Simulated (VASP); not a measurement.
# Y2Al (Pnma) in VASP: single point with PBE

Aim: the single point of Y2Al with PBE.

Everything below comes from runs of VASP 6.6.1. Logs are shortened: lines on timing, memory, paths and dates and some standing lists are left out, and cuts for length are marked.

### 1 The cell of the first run

Symmetry: Pnma, No. 62, orthorhombic system. Conventional cell: a = 6.609 Å, b = 5.113 Å, c = 9.490 Å, α = 90.00°, β = 90.00°, γ = 90.00°. Y (site symmetry m) has 5 Al at 3.07 to 3.47 Å and 8 Y at 3.43 to 3.81 Å within 4.0 Å. Y (site symmetry m) has 6 Al at 3.15 to 4.31 Å and 8 Y at 3.40 to 3.62 Å within 4.4 Å. Al (site symmetry m) has 10 Y at 3.07 to 3.57 Å within 4.0 Å.

### 2 Single point, PBE

Input file INCAR:

```
SYSTEM = Y2Al
  ALGO = Fast
  EDIFF = 1E-6
  ENCUT = 520
  GGA = PE
  ISIF = 2
  ISMEAR = 0
  LASPH = .True.
  LCHARG = .True.
  LELF = .True.
  LREAL = .False.
  LVHAR = .True.
  LWAVE = .False.
  NBANDS = 62
  NELM = 100
  PREC = Accurate
  SIGMA = 0.1
```

Input file KPOINTS:

```
k-points
0
Gamma
  4 4 2
  0 0 0
```

Input file POSCAR:

```
Y2Al
1.0
    6.6092290900      0.0000000000      0.0000000000
    0.0000000000      5.1128130000      0.0000000000
    0.0000000000      0.0000000000      9.4902639400
Y Al
8 4
Direct
    0.6869688600      0.7500000000      0.4271999900
    0.3130311400      0.2500000000      0.5727999800
    0.1869688600      0.7500000000      0.0728000000
    0.8130311400      0.2500000000      0.9272000200
    0.5274125300      0.7500000000      0.7924961400
    0.4725874400      0.2500000000      0.2075038600
    0.0274125600      0.7500000000      0.7075038600
    0.9725874700      0.2500000000      0.2924961400
    0.2097910500      0.7500000000      0.3957404800
    0.7902089400      0.2500000000      0.6042594900
    0.7097910600      0.7500000000      0.1042595100
    0.2902089400      0.2500000000      0.8957405100
```

Potentials or basis: VASP PAW PBE potentials, release 64 (Y_sv, Al).

Command:

```bash
> cat potpaw_PBE.64/Y_sv/POTCAR potpaw_PBE.64/Al/POTCAR > POTCAR
> mpirun -np 1 vasp_std > vasp.out
```

OUTCAR:

```text
SYSTEM = Y2Al
   EDIFF = 1E-6
   ENCUT = 520
   GGA = PE
   ISIF = 2
   ISMEAR = 0
   LASPH = .True.
   LREAL = .False.
   NELM = 100
   PREC = Accurate

 ion  position               nearest neighbor table
   1  0.687  0.750  0.427-  11 3.07  10 3.13  10 3.13   9 3.17   8 3.43   8 3.43   9 3.47   7 3.48
                             6 3.59   6 3.59   5 3.62   2 3.81   2 3.81
   2  0.313  0.250  0.573-  12 3.07   9 3.13   9 3.13  10 3.17   7 3.43   7 3.43  10 3.47   8 3.48
                             5 3.59   5 3.59   6 3.62   1 3.81   1 3.81
   3  0.187  0.750  0.073-   9 3.07  12 3.13  12 3.13  11 3.17   6 3.43   6 3.43  11 3.47   5 3.48
                             8 3.59   8 3.59   7 3.62   4 3.81   4 3.81
   4  0.813  0.250  0.927-  10 3.07  11 3.13  11 3.13  12 3.17   5 3.43   5 3.43  12 3.47   6 3.48
                             7 3.59   7 3.59   8 3.62   3 3.81   3 3.81
   5  0.527  0.750  0.792-  12 3.15  12 3.15  11 3.19   7 3.40   7 3.40   4 3.43   4 3.43   3 3.48
                            10 3.57  10 3.57   2 3.59   2 3.59   1 3.62
   6  0.473  0.250  0.208-  11 3.15  11 3.15  12 3.19   8 3.40   8 3.40   3 3.43   3 3.43   4 3.48
                             9 3.57   9 3.57   1 3.59   1 3.59   2 3.62
   7  0.027  0.750  0.708-  10 3.15  10 3.15   9 3.19   5 3.40   5 3.40   2 3.43   2 3.43   1 3.48
                            12 3.57  12 3.57   4 3.59   4 3.59   3 3.62
   8  0.973  0.250  0.292-   9 3.15   9 3.15  10 3.19   6 3.40   6 3.40   1 3.43   1 3.43   2 3.48
                            11 3.57  11 3.57   3 3.59   3 3.59   4 3.62
   9  0.210  0.750  0.396-   3 3.07   2 3.13   2 3.13   8 3.15   8 3.15   1 3.17   7 3.19   1 3.47
                             6 3.57   6 3.57
  10  0.790  0.250  0.604-   4 3.07   1 3.13   1 3.13   7 3.15   7 3.15   2 3.17   8 3.19   2 3.47
                             5 3.57   5 3.57
  11  0.710  0.750  0.104-   1 3.07   4 3.13   4 3.13   6 3.15   6 3.15   3 3.17   5 3.19   3 3.47
                             8 3.57   8 3.57
  12  0.290  0.250  0.896-   2 3.07   3 3.13   3 3.13   5 3.15   5 3.15   4 3.17   6 3.19   4 3.47
                             7 3.57   7 3.57

  LATTYP: Found a simple orthorhombic cell.
 ALAT       =     5.1128130000
 B/A-ratio  =     1.2926796051
 C/A-ratio  =     1.8561727057

  Lattice vectors:

 A1 = (   0.0000000000,  -5.1128130000,   0.0000000000)
 A2 = (   6.6092290900,   0.0000000000,   0.0000000000)
 A3 = (   0.0000000000,   0.0000000000,   9.4902639400)

Analysis of symmetry for initial positions (statically):
=====================================================================
 Subroutine PRICEL returns:
 Original cell was already a primitive cell.

 Routine SETGRP: Setting up the symmetry group for a
 simple orthorhombic supercell.

 Subroutine GETGRP returns: Found  8 space group operations
[... 149 lines left out ...]
   IALGO  =     68    algorithm
   IMIX   =      4    mixing-type and parameters
     AMIX     =   0.40;   BMIX     =  1.00
     AMIX_MAG =   1.60;   BMIX_MAG =  1.00
  volume/ion in A,a.u.               =      26.72       180.35
  Fermi-wavevector in a.u.,A,eV,Ry     =   1.110142  2.097864 16.768025  1.232415
  Thomas-Fermi vector in A             =   2.246690
   LORBIT       =      0    0 simple, 1 ext, 2 COOP (PROOUT), +10 PAW based schemes
   GGA     = PE    functional components
   LHFCALC =     F    Hartree Fock is set to
   AEXX    =    0.0000 exact exchange contribution
   IVDW    =     0    specifies the selected vdW correction
   LEPSILON=     F    determine dielectric tensor
   LRPA    =     F    only Hartree local field effects (RPA)
 non-spin polarized calculation
 RMM-DIIS sequential band-by-band and
 Gauss-broadening in eV      SIGMA  =   0.10
  energy-cutoff  :      520.00
  volume of cell :      320.69
 maximum number of plane-waves:      8677
 NGX is ok and might be reduce to    50
   NGX = 25   NGY = 19   NGZ = 35

 number of electron     100.0000000 magnetization

 Free energy of the ion-electron system (eV)
  ---------------------------------------------------
  ext. energy  EPLUGINS =         0.00000000
  ---------------------------------------------------
  free energy    TOTEN  =       -70.29029689 eV

  energy without entropy =      -70.23794132  energy(sigma->0) =      -70.26411911

 E-fermi :   4.1059     XC(G=0):  -9.6986

 val. band max:        4.1054081115   @ k =   0.2500   0.0000   0.0000
 cond. band min:       4.1323825381   @ k =   0.0000   0.2500   0.0000
 fundamental gap:      0.0269744265
 Fermi energy:         4.1058748587

 k-point     1 :       0.0000    0.0000    0.0000
  band No.  band energies     occupation
      1     -38.6606      2.00000
      2     -38.6404      2.00000
      3     -38.6346      2.00000
      4     -38.6295      2.00000
      5     -38.5709      2.00000
      6     -38.5554      2.00000
[... 1159 lines left out ...]
     61       5.9278      0.00000
     62       5.9281      0.00000

------------------------ aborting loop because EDIFF is reached ----------------------------------------

  FORCE on cell =-STRESS in cart. coord.  units (eV):
  Direction    XX          YY          ZZ          XY          YZ          ZX
  --------------------------------------------------------------------------------------
  -------------------------------------------------------------------------------------
  Total       -0.1883134     -0.2270326     -0.7298670      0.0000000      0.0000000      0.0000000
  in kB       -0.9408117     -1.1342526     -3.6464082      0.0000000      0.0000000      0.0000000
  external PRESSURE =      -1.9071575 kB  Pullay stress =       0.0000000 kB

 VOLUME and BASIS-vectors are now :
 -----------------------------------------------------------------------------
  energy-cutoff  :      520.00
  volume of cell :      320.69
      direct lattice vectors                 reciprocal lattice vectors
     6.609229090  0.000000000  0.000000000     0.151303577  0.000000000  0.000000000
     0.000000000  5.112813000  0.000000000     0.000000000  0.195587048  0.000000000
     0.000000000  0.000000000  9.490263940     0.000000000  0.000000000  0.105371147

 POSITION                                       TOTAL-FORCE (eV/Angst)
 -----------------------------------------------------------------------------------
      4.54033      3.83461      4.05424        -0.058638      0.000000      0.046389
      2.06889      1.27820      5.43602         0.058638     -0.000000     -0.046389
      1.23572      3.83461      0.69089        -0.058638      0.000000     -0.046389
      5.37351      1.27820      8.79937         0.058638     -0.000000      0.046389
      3.48579      3.83461      7.52100         0.031354      0.000000     -0.047771
      3.12344      1.27820      1.96927        -0.031354     -0.000000      0.047771
      0.18118      3.83461      6.71440         0.031354      0.000000      0.047771
      6.42805      1.27820      2.77587        -0.031354      0.000000     -0.047771
      1.38656      3.83461      3.75568         0.015567      0.000000      0.014133
      5.22267      1.27820      5.73458        -0.015567     -0.000000     -0.014133
      4.69117      3.83461      0.98945         0.015567      0.000000     -0.014133
      1.91806      1.27820      8.50081        -0.015567      0.000000      0.014133
 -----------------------------------------------------------------------------------
    total drift:                               -0.000633     -0.000000      0.000645

  FREE ENERGIE OF THE ION-ELECTRON SYSTEM (eV)
  ---------------------------------------------------
  free  energy   TOTEN  =       -70.2902968915 eV

  energy  without entropy=      -70.2379413211  energy(sigma->0) =      -70.26411911
```

OSZICAR:

```text
N       E                     dE             d eps       ncg     rms          rms(c)
DAV:   1     0.576256123217E+03    0.57626E+03   -0.47308E+04  2232   0.152E+03
DAV:   2    -0.928777248947E+01   -0.58554E+03   -0.56522E+03  2404   0.380E+02
DAV:   3    -0.660530186005E+02   -0.56765E+02   -0.55224E+02  3292   0.715E+01
[... 20 lines left out ...]
RMM:  24    -0.702902905974E+02   -0.38196E-05   -0.39116E-05  1869   0.594E-03    0.826E-03
RMM:  25    -0.702902930951E+02   -0.24977E-05   -0.25392E-05  1390   0.479E-03    0.895E-03
RMM:  26    -0.702902948634E+02   -0.17684E-05   -0.17781E-05  1785   0.471E-03    0.629E-03
RMM:  27    -0.702902960755E+02   -0.12121E-05   -0.12830E-05  1479   0.384E-03    0.714E-03
RMM:  28    -0.702902968915E+02   -0.81597E-06   -0.85511E-06  1288   0.342E-03
   1 F= -.70290297E+02 E0= -.70264119E+02  d E =-.523556E-01
```

stdout:

```text
POSCAR found type information on POSCAR Y Al
 POSCAR found :  2 types and      12 ions
 scaLAPACK will be used
 LDA part: xc-table for (Slater+PW92), standard interpolation
 POSCAR, INCAR and KPOINTS ok, starting setup
 FFT: planning ... GRIDC
 FFT: planning ... GRID_SOFT
 FFT: planning ... GRID
 WAVECAR not read
 entering main loop
WARNING in EDDRMM: call to ZHEGV failed, returncode =   8  4     47
WARNING in EDDRMM: call to ZHEGV failed, returncode =   6  3     42
WARNING in EDDRMM: call to ZHEGV failed, returncode =   8  4     57
WARNING in EDDRMM: call to ZHEGV failed, returncode =   6  3     39
WARNING in EDDRMM: call to ZHEGV failed, returncode =   6  3     37
WARNING in EDDRMM: call to ZHEGV failed, returncode =   6  3     33
WARNING in EDDRMM: call to ZHEGV failed, returncode =   6  3     53
WARNING in EDDRMM: call to ZHEGV failed, returncode =   8  4     52
```

It took 15 min on 1 thread of Intel Xeon Platinum 8488C (Sapphire Rapids), shared host; peak memory 0.53 GiB.

Results:

```yaml
Free_energy: -70.2903 eV
Pressure: -0.2 GPa
Largest_force: 0.075 eV/Å
Band_gap_on_the_k_mesh: zero (bands 50 and 51 overlap by 0.64 eV)
```

Forces on the atoms (eV/Å):
```
Y   -0.059  0.000  0.046
Y    0.059  0.000 -0.046
Y   -0.059  0.000 -0.046
Y    0.059  0.000  0.046
Y    0.031  0.000 -0.048
Y   -0.031  0.000  0.048
Y    0.031  0.000  0.048
Y   -0.031  0.000 -0.048
Al   0.016  0.000  0.014
Al  -0.016  0.000 -0.014
Al   0.016  0.000 -0.014
Al  -0.016  0.000  0.014
```

Stress tensor (GPa, compression positive):
```
-0.09  0.00  0.00
 0.00 -0.11  0.00
 0.00  0.00 -0.36
```

The gap in the log of VASP goes by the Fermi energy; the results here count the filled bands.